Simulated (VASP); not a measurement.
# Ag3Au (Pm-3m) in VASP: settings compared

One crystal, Ag3Au, is run at these levels: BLYP, LDA, PBEsol; tasks: single point.

Everything below comes from runs of VASP 6.6.1. Logs are shortened: lines on timing, memory, paths and dates and some standing lists are left out, and cuts for length are marked.

### 1 Starting point

The structure is cubic, space group Pm-3m (No. 221). The conventional cell has a = 4.111 Å, b = 4.111 Å, c = 4.111 Å, α = 90.00°, β = 90.00°, γ = 90.00°. Ag (site symmetry 4/mmm) is surrounded by 8 Ag at 2.91 Å and 4 Au at 2.91 Å. Au (site symmetry m-3m) has 12 Ag at 2.91 Å as nearest neighbours.

The cell comes from a database or a generator and needn't be the stable form of this composition.

### 2 Single point, BLYP

Input file INCAR:

```
PREC = Accurate
ENCUT = 520
EDIFF = 1E-6
ISMEAR = 1
SIGMA = 0.05
LREAL = False
LASPH = True
NELM = 80
ALGO = Normal
ISIF = 2
LWAVE = False
LCHARG = True
GGA = B5
ALDAX = 1.0
AGGAX = 1.0
AGGAC = 1.0
ALDAC = 0.0
LELF = True
LVHAR = True
NBANDS = 30
```

Input file KPOINTS:

```
regular mesh
0
Gamma
  6 6 6
```

Input file POSCAR:

```
Ag3Au
1.0
    4.1110900000      0.0000000000      0.0000000000
    0.0000000000      4.1110900000      0.0000000000
    0.0000000000      0.0000000000      4.1110900000
Ag Au
3 1
Direct
    0.5000000000      0.0000000000      0.5000000000
    0.0000000000      0.5000000000      0.5000000000
    0.5000000000      0.5000000000      0.0000000000
    0.0000000000      0.0000000000      0.0000000000
```

Potentials or basis: VASP PAW PBE potentials, release 64 (Ag, Au).

The run is started by

```console
> cat potpaw_PBE.64/Ag/POTCAR potpaw_PBE.64/Au/POTCAR > POTCAR
> mpirun -np 1 vasp_std > vasp.out
```

OUTCAR:

```text
PREC = Accurate
   ENCUT = 520
   EDIFF = 1E-6
   ISMEAR = 1
   LREAL = False
   LASPH = True
   NELM = 80
   ISIF = 2
   GGA = B5

 ion  position               nearest neighbor table
   1  0.500  0.000  0.500-   2 2.91   3 2.91   4 2.91   3 2.91   4 2.91   2 2.91   3 2.91   3 2.91
                             2 2.91   4 2.91   4 2.91   2 2.91
   2  0.000  0.500  0.500-   1 2.91   3 2.91   4 2.91   3 2.91   4 2.91   1 2.91   4 2.91   4 2.91
                             1 2.91   3 2.91   3 2.91   1 2.91
   3  0.500  0.500  0.000-   1 2.91   2 2.91   4 2.91   1 2.91   2 2.91   1 2.91   4 2.91   1 2.91
                             2 2.91   4 2.91   2 2.91   4 2.91
   4  0.000  0.000  0.000-   1 2.91   2 2.91   3 2.91   1 2.91   2 2.91   2 2.91   3 2.91   2 2.91
                             1 2.91   3 2.91   1 2.91   3 2.91

  LATTYP: Found a simple cubic cell.
 ALAT       =     4.1110900000

  Lattice vectors:

 A1 = (   4.1110900000,   0.0000000000,   0.0000000000)
 A2 = (   0.0000000000,   4.1110900000,   0.0000000000)
 A3 = (   0.0000000000,   0.0000000000,   4.1110900000)

Analysis of symmetry for initial positions (statically):
=====================================================================
 Subroutine PRICEL returns:
 Original cell was already a primitive cell.

 Routine SETGRP: Setting up the symmetry group for a
 simple cubic supercell.

 Subroutine GETGRP returns: Found 48 space group operations
 (whereof 48 operations were pure point group operations)
 out of a pool of 48 trial point group operations.

The static configuration has the point symmetry O_h .

Analysis of symmetry for dynamics (positions and initial velocities):
=====================================================================
 Subroutine PRICEL returns:
 Original cell was already a primitive cell.

 Routine SETGRP: Setting up the symmetry group for a
 simple cubic supercell.

 Subroutine GETGRP returns: Found 48 space group operations
 (whereof 48 operations were pure point group operations)
 out of a pool of 48 trial point group operations.

The dynamic configuration has the point symmetry O_h .

 Subroutine INISYM returns: Found 48 space group operations
 (whereof 48 operations are pure point group operations),
 and found     1 'primitive' translations

----------------------------------------------------------------------------------------

                                     Primitive cell

  volume of cell :      69.4818

  direct lattice vectors                    reciprocal lattice vectors
     4.111090000  0.000000000  0.000000000     0.243244492  0.000000000  0.000000000
     0.000000000  4.111090000  0.000000000     0.000000000  0.243244492  0.000000000
     0.000000000  0.000000000  4.111090000     0.000000000  0.000000000  0.243244492

  length of vectors
     4.111090000  4.111090000  4.111090000     0.243244492  0.243244492  0.243244492

  position of ions in fractional coordinates (direct lattice)
     0.500000000  0.000000000  0.500000000
     0.000000000  0.500000000  0.500000000
     0.500000000  0.500000000  0.000000000
     0.000000000  0.000000000  0.000000000

  ion indices of the primitive-cell ions
   primitive index   ion index
                 1           1
                 2           2
                 3           3
                 4           4

----------------------------------------------------------------------------------------

 KPOINTS: regular mesh

Automatic generation of k-mesh.
 Grid dimensions read from file:
 generate k-points for:    6    6    6

 Generating k-lattice:

  Cartesian coordinates                     Fractional coordinates (reciprocal lattice)
     0.040540749  0.000000000  0.000000000     0.166666667  0.000000000  0.000000000
     0.000000000  0.040540749  0.000000000     0.000000000  0.166666667  0.000000000
     0.000000000  0.000000000  0.040540749     0.000000000  0.000000000  0.166666667

  Length of vectors
     0.040540749  0.040540749  0.040540749

  Shift w.r.t. Gamma in fractional coordinates (k-lattice)
     0.000000000  0.000000000  0.000000000

 Subroutine IBZKPT returns following result:
 ===========================================

 Found     20 irreducible k-points:

 Following reciprocal coordinates:
            Coordinates               Weight
  0.000000  0.000000  0.000000      1.000000
  0.166667  0.000000  0.000000      6.000000
  0.333333  0.000000  0.000000      6.000000
  0.500000  0.000000  0.000000      3.000000
  0.166667  0.166667  0.000000     12.000000
  0.333333  0.166667  0.000000     24.000000
[... 12 lines left out ...]
  0.500000  0.500000  0.333333      6.000000
  0.500000  0.500000  0.500000      1.000000
   k-points           NKPTS =     20   k-points in BZ     NKDIM =     20   number of bands    NBANDS=     30
   number of dos      NEDOS =    301   number of ions     NIONS =      4
   total plane-waves  NPLWV =  32768
   dimension x,y,z NGX =    32 NGY =   32 NGZ =   32
   dimension x,y,z NGXF=    64 NGYF=   64 NGZF=   64
   ions per type =               3   1
   NGX,Y,Z   is equivalent  to a cutoff of  12.94, 12.94, 12.94 a.u.
   NGXF,Y,Z  is equivalent  to a cutoff of  25.88, 25.88, 25.88 a.u.
 SYSTEM =  unknown system
   PREC   = accura    normal or accurate (medium, high low for compatibility)
   ISTART =      0    job   : 0-new  1-cont  2-samecut
   ICHARG =      2    charge: 1-file 2-atom 10-const
   ISPIN  =      1    spin polarized calculation?
   LNONCOLLINEAR =      F non collinear calculations
   LSORBIT =      F    spin-orbit coupling
   LASPH  =      T    aspherical Exc in radial PAW
   ENCUT  =  520.0 eV  38.22 Ry    6.18 a.u.   7.64  7.64  7.64*2*pi/ulx,y,z
   NELM   =     80;   NELMIN=  2; NELMDL= -5     # of ELM steps
   EDIFF  = 0.1E-05   stopping-criterion for ELM
   LREAL  =      F    real-space projection
   EDIFFG = 0.1E-04   stopping-criterion for IOM
   NSW    =      0    number of steps for IOM
   IBRION =     -1    ionic relax: 0-MD 1-quasi-New 2-CG
   NFREE  =      0    steps in history (QN), initial steepest desc. (CG)
   ISIF   =      2    stress and relaxation
   ISYM   =      2    0-nonsym 1-usesym 2-fastsym
   POTIM  = 0.5000    time-step for ionic-motion
   TEBEG  =    0.0;   TEEND  =   0.0 temperature during run
   PSTRESS=    0.0 pullay stress
   NELECT =      44.0000    total number of electrons
   NUPDOWN=      -1.0000    fix difference up-down
   EMIN   =  10.00;   EMAX   =-10.00  energy-range for DOS
   EFERMI =   0.00;   METHOD = LEGACY
   ISMEAR =     1;   SIGMA  =   0.05  broadening in eV -4-tet -1-fermi 0-gaus
   EFERMI_NEDOS =   21; number of points for ismear=-14 and -15
   IALGO  =     38    algorithm
   IMIX   =      4    mixing-type and parameters
     AMIX     =   0.40;   BMIX     =  1.00
     AMIX_MAG =   1.60;   BMIX_MAG =  1.00
  volume/ion in A,a.u.               =      17.37       117.22
  Fermi-wavevector in a.u.,A,eV,Ry     =   1.405838  2.656649 26.890305  1.976382
  Thomas-Fermi vector in A             =   2.528259
   LORBIT       =      0    0 simple, 1 ext, 2 COOP (PROOUT), +10 PAW based schemes
   GGA     = B5    functional components
   LHFCALC =     F    Hartree Fock is set to
   AEXX    =    0.0000 exact exchange contribution
   IVDW    =     0    specifies the selected vdW correction
   LEPSILON=     F    determine dielectric tensor
   LRPA    =     F    only Hartree local field effects (RPA)
 non-spin polarized calculation
 Methfessel and Paxton  Order N= 1 SIGMA  =   0.05
  energy-cutoff  :      520.00
  volume of cell :       69.48
 maximum number of plane-waves:      1890
 NGX is ok and might be reduce to    32
   NGX = 15   NGY = 15   NGZ = 15

 number of electron      43.9999990 magnetization

 Free energy of the ion-electron system (eV)
  ---------------------------------------------------
  ext. energy  EPLUGINS =         0.00000000
  ---------------------------------------------------
  free energy    TOTEN  =        -8.64726859 eV

  energy without entropy =       -8.64605193  energy(sigma->0) =       -8.64686304

 E-fermi :   8.9501     XC(G=0): -11.6299

 val. band max:        8.9347044128   @ k =   0.3333   0.3333   0.1667
 cond. band min:       8.9752235887   @ k =   0.5000   0.5000   0.1667
 fundamental gap:      0.0405191760
 Fermi energy:         8.9500565906

 k-point     1 :       0.0000    0.0000    0.0000
  band No.  band energies     occupation
      1       0.8099      2.00000
      2       2.4889      2.00000
      3       2.4922      2.00000
      4       2.4922      2.00000
      5       2.6260      2.00000
      6       2.6260      2.00000
[... 22 lines left out ...]
     29      19.3360      0.00000
     30      19.3360      0.00000

 k-point     2 :       0.1667    0.0000    0.0000
  band No.  band energies     occupation
      1       1.0984      2.00000
      2       2.6067      2.00000
      3       2.6486      2.00000
      4       2.6523      2.00000
      5       2.7180      2.00000
      6       2.7712      2.00000
[... 22 lines left out ...]
     29      18.6679      0.00000
     30      18.6679      0.00000

 k-point     3 :       0.3333    0.0000    0.0000
  band No.  band energies     occupation
      1       1.8754      2.00000
      2       2.8837      2.00000
      3       2.9763      2.00000
      4       3.0312      2.00000
      5       3.0393      2.00000
      6       3.2020      2.00000
[... 22 lines left out ...]
     29      17.5582      0.00000
     30      18.2251      0.00000

 k-point     4 :       0.5000    0.0000    0.0000
  band No.  band energies     occupation
      1       2.5112      2.00000
      2       3.0478      2.00000
      3       3.2846      2.00000
      4       3.2867      2.00000
      5       3.3434      2.00000
      6       3.3508      2.00000
[... 22 lines left out ...]
     29      17.1454      0.00000
     30      17.9878      0.00000

 k-point     5 :       0.1667    0.1667    0.0000
  band No.  band energies     occupation
      1       1.3707      2.00000
      2       2.7213      2.00000
      3       2.7614      2.00000
      4       2.7818      2.00000
      5       2.8527      2.00000
      6       2.8586      2.00000
[... 22 lines left out ...]
     29      19.0876      0.00000
     30      19.2342      0.00000
[... 394 lines left out ...]
     29      22.3542      0.00000
     30      22.5210      0.00000

 k-point    18 :       0.5000    0.3333    0.3333
  band No.  band energies     occupation
      1       2.4333      2.00000
      2       2.7382      2.00000
      3       2.8380      2.00000
      4       2.8771      2.00000
      5       3.9083      2.00000
      6       3.9383      2.00000
[... 22 lines left out ...]
     29      23.2390      0.00000
     30      23.2942      0.00000

 k-point    19 :       0.5000    0.5000    0.3333
  band No.  band energies     occupation
      1       2.3428      2.00000
      2       2.6798      2.00000
      3       2.6838      2.00000
      4       2.6838      2.00000
      5       4.0640      2.00000
      6       4.0640      2.00000
[... 22 lines left out ...]
     29      23.8736      0.00000
     30      23.8963      0.00000

 k-point    20 :       0.5000    0.5000    0.5000
  band No.  band energies     occupation
      1       2.1927      2.00000
      2       2.5317      2.00000
      3       2.5317      2.00000
      4       2.5317      2.00000
      5       4.1015      2.00000
      6       4.1015      2.00000
[... 22 lines left out ...]
     29      24.1493      0.00000
     30      24.1593      0.00000

------------------------ aborting loop because EDIFF is reached ----------------------------------------

  FORCE on cell =-STRESS in cart. coord.  units (eV):
  Direction    XX          YY          ZZ          XY          YZ          ZX
  --------------------------------------------------------------------------------------
  -------------------------------------------------------------------------------------
  Total        4.8372682      4.8372682      4.8372682     -0.0000000     -0.0000000     -0.0000000
  in kB      111.5423518    111.5423518    111.5423518     -0.0000000     -0.0000000     -0.0000000
  external PRESSURE =     111.5423518 kB  Pullay stress =       0.0000000 kB

 VOLUME and BASIS-vectors are now :
 -----------------------------------------------------------------------------
  energy-cutoff  :      520.00
  volume of cell :       69.48
      direct lattice vectors                 reciprocal lattice vectors
     4.111090000  0.000000000  0.000000000     0.243244492  0.000000000  0.000000000
     0.000000000  4.111090000  0.000000000     0.000000000  0.243244492  0.000000000
     0.000000000  0.000000000  4.111090000     0.000000000  0.000000000  0.243244492

 POSITION                                       TOTAL-FORCE (eV/Angst)
 -----------------------------------------------------------------------------------
      2.05554      0.00000      2.05554         0.000000      0.000000      0.000000
      0.00000      2.05554      2.05554         0.000000      0.000000      0.000000
      2.05554      2.05554      0.00000         0.000000      0.000000      0.000000
      0.00000      0.00000      0.00000         0.000000      0.000000      0.000000
 -----------------------------------------------------------------------------------
    total drift:                                0.000000     -0.000000     -0.000000

  FREE ENERGIE OF THE ION-ELECTRON SYSTEM (eV)
  ---------------------------------------------------
  free  energy   TOTEN  =        -8.6472685895 eV

  energy  without entropy=       -8.6460519321  energy(sigma->0) =       -8.64686304
```

It took 2.1 min on 1 thread of AMD EPYC 7R13, shared host; peak memory 0.16 GiB.

Results:

* Free energy: -8.6473 eV
* Pressure: 11.2 GPa
* Band gap on the k mesh: none (metal or under the smearing width)

Caveat: the PAW data sets were made with another functional, which shifts forces and pressure a little. Spin-orbit coupling is left out, which matters for the levels of Au.

### 3 Single point, LDA

Input file INCAR:

```
SYSTEM = Ag3Au
PREC = Accurate ; ENCUT = 520
EDIFF = 1E-6 ; ISMEAR = 1
SIGMA = 0.05 ; LREAL = .FALSE.
LASPH = .TRUE. ; NELM = 100
ALGO = Normal ; ISIF = 2
LWAVE = .FALSE. ; LCHARG = .FALSE.
GGA = CA ; NBANDS = 30
```

Input file KPOINTS:

```
regular mesh
0
G
  6 6 6
  0 0 0
```

POSCAR is that of step 2.

Potentials or basis: VASP PAW LDA potentials, release 64 (Ag, Au).

The run is started by

```console
> cat potpaw_LDA.64/Ag/POTCAR potpaw_LDA.64/Au/POTCAR > POTCAR
> mpirun -np 1 vasp_std > vasp.out
```

OUTCAR:

```text
SYSTEM = Ag3Au
   PREC = Accurate
   ENCUT = 520
   EDIFF = 1E-6
   ISMEAR = 1
   LREAL = .FALSE.
   LASPH = .TRUE.
   NELM = 100
   ISIF = 2
   GGA = CA

 ion  position               nearest neighbor table
   1  0.500  0.000  0.500-   2 2.91   3 2.91   4 2.91   3 2.91   4 2.91   2 2.91   3 2.91   3 2.91
                             2 2.91   4 2.91   4 2.91   2 2.91
   2  0.000  0.500  0.500-   1 2.91   3 2.91   4 2.91   3 2.91   4 2.91   1 2.91   4 2.91   4 2.91
                             1 2.91   3 2.91   3 2.91   1 2.91
   3  0.500  0.500  0.000-   1 2.91   2 2.91   4 2.91   1 2.91   2 2.91   1 2.91   4 2.91   1 2.91
                             2 2.91   4 2.91   2 2.91   4 2.91
   4  0.000  0.000  0.000-   1 2.91   2 2.91   3 2.91   1 2.91   2 2.91   2 2.91   3 2.91   2 2.91
[... 859 lines left out ...]
  Total       -3.9058618     -3.9058618     -3.9058618     -0.0000000     -0.0000000     -0.0000000
  in kB      -90.0650924    -90.0650924    -90.0650924     -0.0000000     -0.0000000     -0.0000000
  external PRESSURE =     -90.0650924 kB  Pullay stress =       0.0000000 kB

 VOLUME and BASIS-vectors are now :
 -----------------------------------------------------------------------------
  energy-cutoff  :      520.00
  volume of cell :       69.48
      direct lattice vectors                 reciprocal lattice vectors
     4.111090000  0.000000000  0.000000000     0.243244492  0.000000000  0.000000000
     0.000000000  4.111090000  0.000000000     0.000000000  0.243244492  0.000000000
     0.000000000  0.000000000  4.111090000     0.000000000  0.000000000  0.243244492

 POSITION                                       TOTAL-FORCE (eV/Angst)
 -----------------------------------------------------------------------------------
      2.05554      0.00000      2.05554         0.000000      0.000000      0.000000
      0.00000      2.05554      2.05554         0.000000      0.000000      0.000000
      2.05554      2.05554      0.00000         0.000000      0.000000      0.000000
      0.00000      0.00000      0.00000         0.000000      0.000000      0.000000
 -----------------------------------------------------------------------------------
    total drift:                                0.000000     -0.000000     -0.000000

  FREE ENERGIE OF THE ION-ELECTRON SYSTEM (eV)
  ---------------------------------------------------
  free  energy   TOTEN  =       -15.7889080393 eV

  energy  without entropy=      -15.7865041092  energy(sigma->0) =      -15.78810673
```

OSZICAR:

```text
N       E                     dE             d eps       ncg     rms          rms(c)
DAV:   1     0.297431834925E+03    0.29743E+03   -0.22687E+04  1200   0.145E+03
DAV:   2    -0.984350772836E+01   -0.30728E+03   -0.29085E+03  1272   0.332E+02
DAV:   3    -0.170324537532E+02   -0.71889E+01   -0.71302E+01  1326   0.566E+01
DAV:   4    -0.170670347536E+02   -0.34581E-01   -0.34576E-01  1284   0.388E+00
DAV:   5    -0.170673462594E+02   -0.31151E-03   -0.31150E-03  1350   0.401E-01    0.119E+01
DAV:   6    -0.158526783893E+02    0.12147E+01   -0.35389E+00  1290   0.145E+01    0.758E+00
DAV:   7    -0.158054004881E+02    0.47278E-01   -0.60798E-02  1320   0.243E+00    0.416E+00
DAV:   8    -0.157900756470E+02    0.15325E-01   -0.16626E-02  1350   0.155E+00    0.469E-01
DAV:   9    -0.157888874164E+02    0.11882E-02   -0.26006E-03  1326   0.824E-01    0.936E-02
DAV:  10    -0.157889193867E+02   -0.31970E-04   -0.50071E-04  1320   0.148E-01    0.315E-02
DAV:  11    -0.157889076097E+02    0.11777E-04   -0.51011E-05  1302   0.898E-02    0.135E-02
DAV:  12    -0.157889080393E+02   -0.42957E-06   -0.39382E-06  1224   0.275E-02
   1 F= -.15788908E+02 E0= -.15788107E+02  d E =-.240393E-02
```

It took 77 s on 1 thread of AMD EPYC 7R13, shared host; peak memory 0.14 GiB.

Results:

| Property | Result |
| --- | --- |
| Free energy | -15.7889 eV |
| Pressure | -9.0 GPa |
| Band gap on the k mesh | none (metal or under the smearing width) |

Levels at points of the mesh, in eV from the Fermi level:
```tsv
k point	band 19	band 20	band 21	band 22	band 23	band 24	band 25	band 26
(0.00, 0.00, 0.00)	-2.13	-2.13	-2.13	1.47	1.47	1.47	5.33	7.03
(0.50, 0.00, 0.00)	-3.30	-2.91	-2.67	-2.14	5.74	5.74	5.82	6.21
(0.50, 0.50, 0.00)	-3.34	-3.34	-0.88	-0.59	-0.59	0.06	8.68	9.06
(0.50, 0.50, 0.50)	-2.45	-2.45	-0.49	-0.49	-0.49	-0.41	1.95	3.90
```

The run has no spin-orbit coupling, so splittings on Au are missing.

(Part 1 of 2 ends here.)
